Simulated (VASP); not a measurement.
# Ga2SeS (P-3m1) in VASP: further runs

The runs below take Ga2SeS through single point, with PBEsol.

Program: VASP 6.6.1. These are calculated values, not measurements. Logs are shortened: lines on timing, memory, paths and dates and some standing lists are left out, and cuts for length are marked.

### 1 The cell of the first run

It takes space group P-3m1 (No. 164, trigonal). Conventional cell: a = 3.658 Å, b = 3.658 Å, c = 15.910 Å, α = 90.00°, β = 90.00°, γ = 120.00°. Ga (site symmetry 3m) has 1 Ga at 2.43 Å and 3 Se at 2.44 Å within 3.2 Å. Within 3.1 Å of Ga (site symmetry 3m) lie 3 S at 2.36 Å and 1 Ga at 2.43 Å. Within 3.2 Å of Se (site symmetry 3m) lie 3 Ga at 2.44 Å. Within 3.1 Å of S (site symmetry 3m) lie 3 Ga at 2.36 Å.

### 2 Single point, PBEsol (the distance across one plane changed)

Contents of INCAR:

```
SYSTEM = Ga2SeS
  PREC = Accurate
  ENCUT = 520
  EDIFF = 1E-6
  ISMEAR = 0
  SIGMA = 0.05
  LREAL = .FALSE.
  LASPH = .TRUE.
  NELM = 100
  ALGO = Normal
  ISIF = 2
  LWAVE = .FALSE.
  LCHARG = .TRUE.
  GGA = PS
  LELF = .TRUE.
  LVHAR = .TRUE.
  NBANDS = 48
```

Contents of KPOINTS:

```
Automatic mesh
0
G
  8 8 2
  0 0 0
```

Contents of POSCAR:

```
Ga2SeS
1.0
   -3.6578411923      0.0000000000      0.0000000000
   -1.8289205962     -3.1677833955      0.0000000000
    0.0000000000      0.0000000000     15.9097551096
Ga Se S
4 2 2
Direct
    0.3333333333      0.3333333333      0.3248185443
    0.6666666667      0.6666666667      0.6940378113
    0.6666666667      0.6666666667      0.8470490307
    0.3333333333      0.3333333333      0.1718073249
    0.6666666667      0.6666666667      0.4010699084
    0.3333333333      0.3333333333      0.6177864472
    0.3333333333      0.3333333333      0.9126407149
    0.6666666667      0.6666666667      0.1062156407
```

Potentials or basis: VASP PAW PBE potentials, release 64 (Ga_d, Se, S).

Run with:

```sh
$ cat potpaw_PBE.64/Ga_d/POTCAR potpaw_PBE.64/Se/POTCAR potpaw_PBE.64/S/POTCAR > POTCAR
$ mpirun -np 1 vasp_std > vasp.out
```

OUTCAR:

```text
SYSTEM = Ga2SeS
   PREC = Accurate
   ENCUT = 520
   EDIFF = 1E-6
   ISMEAR = 0
   LREAL = .FALSE.
   LASPH = .TRUE.
   NELM = 100
   ISIF = 2
   GGA = PS

 ion  position               nearest neighbor table
   1  0.333  0.333  0.325-   4 2.43   5 2.44   5 2.44   5 2.44
   2  0.667  0.667  0.694-   3 2.43   6 2.44   6 2.44   6 2.44
   3  0.667  0.667  0.847-   7 2.36   7 2.36   7 2.36   2 2.43
   4  0.333  0.333  0.172-   8 2.36   8 2.36   8 2.36   1 2.43
   5  0.667  0.667  0.401-   1 2.44   1 2.44   1 2.44
   6  0.333  0.333  0.618-   2 2.44   2 2.44   2 2.44
   7  0.333  0.333  0.913-   3 2.36   3 2.36   3 2.36
   8  0.667  0.667  0.106-   4 2.36   4 2.36   4 2.36

  LATTYP: Found a hexagonal cell.
 ALAT       =     3.6578411923
 C/A-ratio  =     4.3494931226

  Lattice vectors:

 A1 = (   1.8289205962,   3.1677833955,   0.0000000000)
 A2 = (  -3.6578411923,   0.0000000000,   0.0000000000)
 A3 = (   0.0000000000,   0.0000000000,  15.9097551096)

Analysis of symmetry for initial positions (statically):
=====================================================================
 Subroutine PRICEL returns:
 Original cell was already a primitive cell.

 Routine SETGRP: Setting up the symmetry group for a
 hexagonal supercell.

 Subroutine GETGRP returns: Found 12 space group operations
 (whereof  6 operations were pure point group operations)
 out of a pool of 24 trial point group operations.

The static configuration has the point symmetry C_3v.
 The point group associated with its full space group is D_3d.

Analysis of symmetry for dynamics (positions and initial velocities):
=====================================================================
 Subroutine PRICEL returns:
 Original cell was already a primitive cell.

 Routine SETGRP: Setting up the symmetry group for a
 hexagonal supercell.

 Subroutine GETGRP returns: Found 12 space group operations
 (whereof  6 operations were pure point group operations)
 out of a pool of 24 trial point group operations.

The dynamic configuration has the point symmetry C_3v.
 The point group associated with its full space group is D_3d.

 Subroutine INISYM returns: Found 12 space group operations
 (whereof  6 operations are pure point group operations),
 and found     1 'primitive' translations
[... 102 lines left out ...]
   EDIFF  = 0.1E-05   stopping-criterion for ELM
   LREAL  =      F    real-space projection
   EDIFFG = 0.1E-04   stopping-criterion for IOM
   NSW    =      0    number of steps for IOM
   IBRION =     -1    ionic relax: 0-MD 1-quasi-New 2-CG
   NFREE  =      0    steps in history (QN), initial steepest desc. (CG)
   ISIF   =      2    stress and relaxation
   ISYM   =      2    0-nonsym 1-usesym 2-fastsym
   POTIM  = 0.5000    time-step for ionic-motion
   TEBEG  =    0.0;   TEEND  =   0.0 temperature during run
   PSTRESS=    0.0 pullay stress
   NELECT =      76.0000    total number of electrons
   NUPDOWN=      -1.0000    fix difference up-down
   EMIN   =  10.00;   EMAX   =-10.00  energy-range for DOS
   EFERMI =   0.00;   METHOD = LEGACY
   ISMEAR =     0;   SIGMA  =   0.05  broadening in eV -4-tet -1-fermi 0-gaus
   EFERMI_NEDOS =   21; number of points for ismear=-14 and -15
   IALGO  =     38    algorithm
   IMIX   =      4    mixing-type and parameters
     AMIX     =   0.40;   BMIX     =  1.00
     AMIX_MAG =   1.60;   BMIX_MAG =  1.00
  volume/ion in A,a.u.               =      23.04       155.51
  Fermi-wavevector in a.u.,A,eV,Ry     =   1.218423  2.302486 20.198592  1.484555
  Thomas-Fermi vector in A             =   2.353710
   LORBIT       =      0    0 simple, 1 ext, 2 COOP (PROOUT), +10 PAW based schemes
   GGA     = PS    functional components
   LHFCALC =     F    Hartree Fock is set to
   AEXX    =    0.0000 exact exchange contribution
   IVDW    =     0    specifies the selected vdW correction
   LEPSILON=     F    determine dielectric tensor
   LRPA    =     F    only Hartree local field effects (RPA)
 non-spin polarized calculation
 Gauss-broadening in eV      SIGMA  =   0.05
  energy-cutoff  :      520.00
  volume of cell :      184.35
 maximum number of plane-waves:      4990
   NGX = 13   NGY = 13   NGZ = 59

 number of electron      75.9999982 magnetization

 Free energy of the ion-electron system (eV)
  ---------------------------------------------------
  ext. energy  EPLUGINS =         0.00000000
  ---------------------------------------------------
  free energy    TOTEN  =       -34.62438805 eV

  energy without entropy =      -34.62438805  energy(sigma->0) =      -34.62438805

 E-fermi :   3.7298     XC(G=0):  -9.5350

 val. band max:        3.4598972889   @ k =   0.0000   0.0000   0.0000
 cond. band min:       4.7757280414   @ k =   0.0000   0.0000   0.0000
 fundamental gap:      1.3158307525
 Fermi energy:         3.7297679141

 k-point     1 :       0.0000    0.0000    0.0000
  band No.  band energies     occupation
      1     -11.5470      2.00000
      2     -11.5439      2.00000
      3     -11.4425      2.00000
      4     -11.4425      2.00000
      5     -11.4424      2.00000
      6     -11.4424      2.00000
[... 1009 lines left out ...]
     47       9.0709      0.00000
     48       9.4577      0.00000

------------------------ aborting loop because EDIFF is reached ----------------------------------------

  FORCE on cell =-STRESS in cart. coord.  units (eV):
  Direction    XX          YY          ZZ          XY          YZ          ZX
  --------------------------------------------------------------------------------------
  -------------------------------------------------------------------------------------
  Total        0.0987929      0.0987929      0.1938702      0.0000000      0.0000000      0.0000000
  in kB        0.8586036      0.8586036      1.6849146      0.0000000      0.0000000      0.0000000
  external PRESSURE =       1.1340406 kB  Pullay stress =       0.0000000 kB

 VOLUME and BASIS-vectors are now :
 -----------------------------------------------------------------------------
  energy-cutoff  :      520.00
  volume of cell :      184.35
      direct lattice vectors                 reciprocal lattice vectors
    -3.657841192  0.000000000  0.000000000    -0.273385297  0.157839075  0.000000000
    -1.828920596 -3.167783395  0.000000000     0.000000000 -0.315678149  0.000000000
     0.000000000  0.000000000 15.909755110     0.000000000  0.000000000  0.062854519

 POSITION                                       TOTAL-FORCE (eV/Angst)
 -----------------------------------------------------------------------------------
     -1.82892     -1.05593      5.16778         0.000000     -0.000000     -0.022522
     -3.65784     -2.11186     11.04197        -0.000000      0.000000      0.022522
     -3.65784     -2.11186     13.47634         0.000000     -0.000000     -0.017467
     -1.82892     -1.05593      2.73341         0.000000      0.000000      0.017467
     -3.65784     -2.11186      6.38092        -0.000000      0.000000      0.020148
     -1.82892     -1.05593      9.82883        -0.000000      0.000000     -0.020148
     -1.82892     -1.05593     14.51989        -0.000000      0.000000     -0.042802
     -3.65784     -2.11186      1.68986        -0.000000      0.000000      0.042802
 -----------------------------------------------------------------------------------
    total drift:                                0.000000      0.000000     -0.000202

  FREE ENERGIE OF THE ION-ELECTRON SYSTEM (eV)
  ---------------------------------------------------
  free  energy   TOTEN  =       -34.6243880504 eV

  energy  without entropy=      -34.6243880504  energy(sigma->0) =      -34.62438805
```

OSZICAR:

```text
N       E                     dE             d eps       ncg     rms          rms(c)
DAV:   1     0.752000934541E+03    0.75200E+03   -0.34565E+04  2144   0.229E+03
DAV:   2     0.101511774520E+03   -0.65049E+03   -0.62136E+03  2040   0.647E+02
DAV:   3    -0.256296803892E+02   -0.12714E+03   -0.12253E+03  2248   0.185E+02
DAV:   4    -0.350876574163E+02   -0.94580E+01   -0.93791E+01  2424   0.531E+01
DAV:   5    -0.354058300499E+02   -0.31817E+00   -0.31789E+00  2464   0.954E+00    0.107E+01
DAV:   6    -0.347276123529E+02    0.67822E+00   -0.10907E+00  2808   0.175E+01    0.671E+00
DAV:   7    -0.346270945399E+02    0.10052E+00   -0.95723E-01  2256   0.604E+00    0.960E-01
DAV:   8    -0.346221540891E+02    0.49405E-02   -0.18843E-01  2360   0.538E+00    0.807E-01
DAV:   9    -0.346248869396E+02   -0.27329E-02   -0.33625E-02  2304   0.162E+00    0.287E-01
DAV:  10    -0.346241513730E+02    0.73557E-03   -0.37371E-03  2896   0.106E+00    0.171E-01
DAV:  11    -0.346243307296E+02   -0.17936E-03   -0.17087E-03  2128   0.241E-01    0.661E-02
DAV:  12    -0.346243761546E+02   -0.45425E-04   -0.20813E-04  2504   0.147E-01    0.476E-02
DAV:  13    -0.346243824609E+02   -0.63063E-05   -0.41618E-05  2352   0.568E-02    0.345E-02
DAV:  14    -0.346243877622E+02   -0.53013E-05   -0.14983E-05  2120   0.400E-02    0.768E-03
DAV:  15    -0.346243880504E+02   -0.28814E-06   -0.14244E-06  1832   0.263E-02
   1 F= -.34624388E+02 E0= -.34624388E+02  d E =-.491237E-16
```

Run time: 2.6 min. Hardware: 1 thread of Intel Xeon Platinum 8488C (Sapphire Rapids), shared host; peak memory 0.37 GiB.

Results:

```
Free energy            : -34.6244 eV
Pressure               : 0.1 GPa
Largest force          : 0.043 eV/Å
Band gap on the k mesh : 1.32 eV
```

Forces in eV/Å, atoms in the order of the input:
```
Ga   0.000  0.000 -0.023
Ga   0.000  0.000  0.023
Ga   0.000  0.000 -0.017
Ga   0.000  0.000  0.017
Se   0.000  0.000  0.020
Se   0.000  0.000 -0.020
S    0.000  0.000 -0.043
S    0.000  0.000  0.043
```

Stress tensor (GPa, compression positive):
```
0.09 0.00 0.00
0.00 0.09 0.00
0.00 0.00 0.17
```

Caveat: the cell differs from its parent crystal (the distance across one plane changed); the PAW data sets were made with another functional, which shifts forces and pressure a little; this functional lacks dispersion, which binds layers or chains, so the pressure and a relaxed spacing across them are unreliable. A k mesh can miss the band edges.

(Part 1 of 3 ends here.)
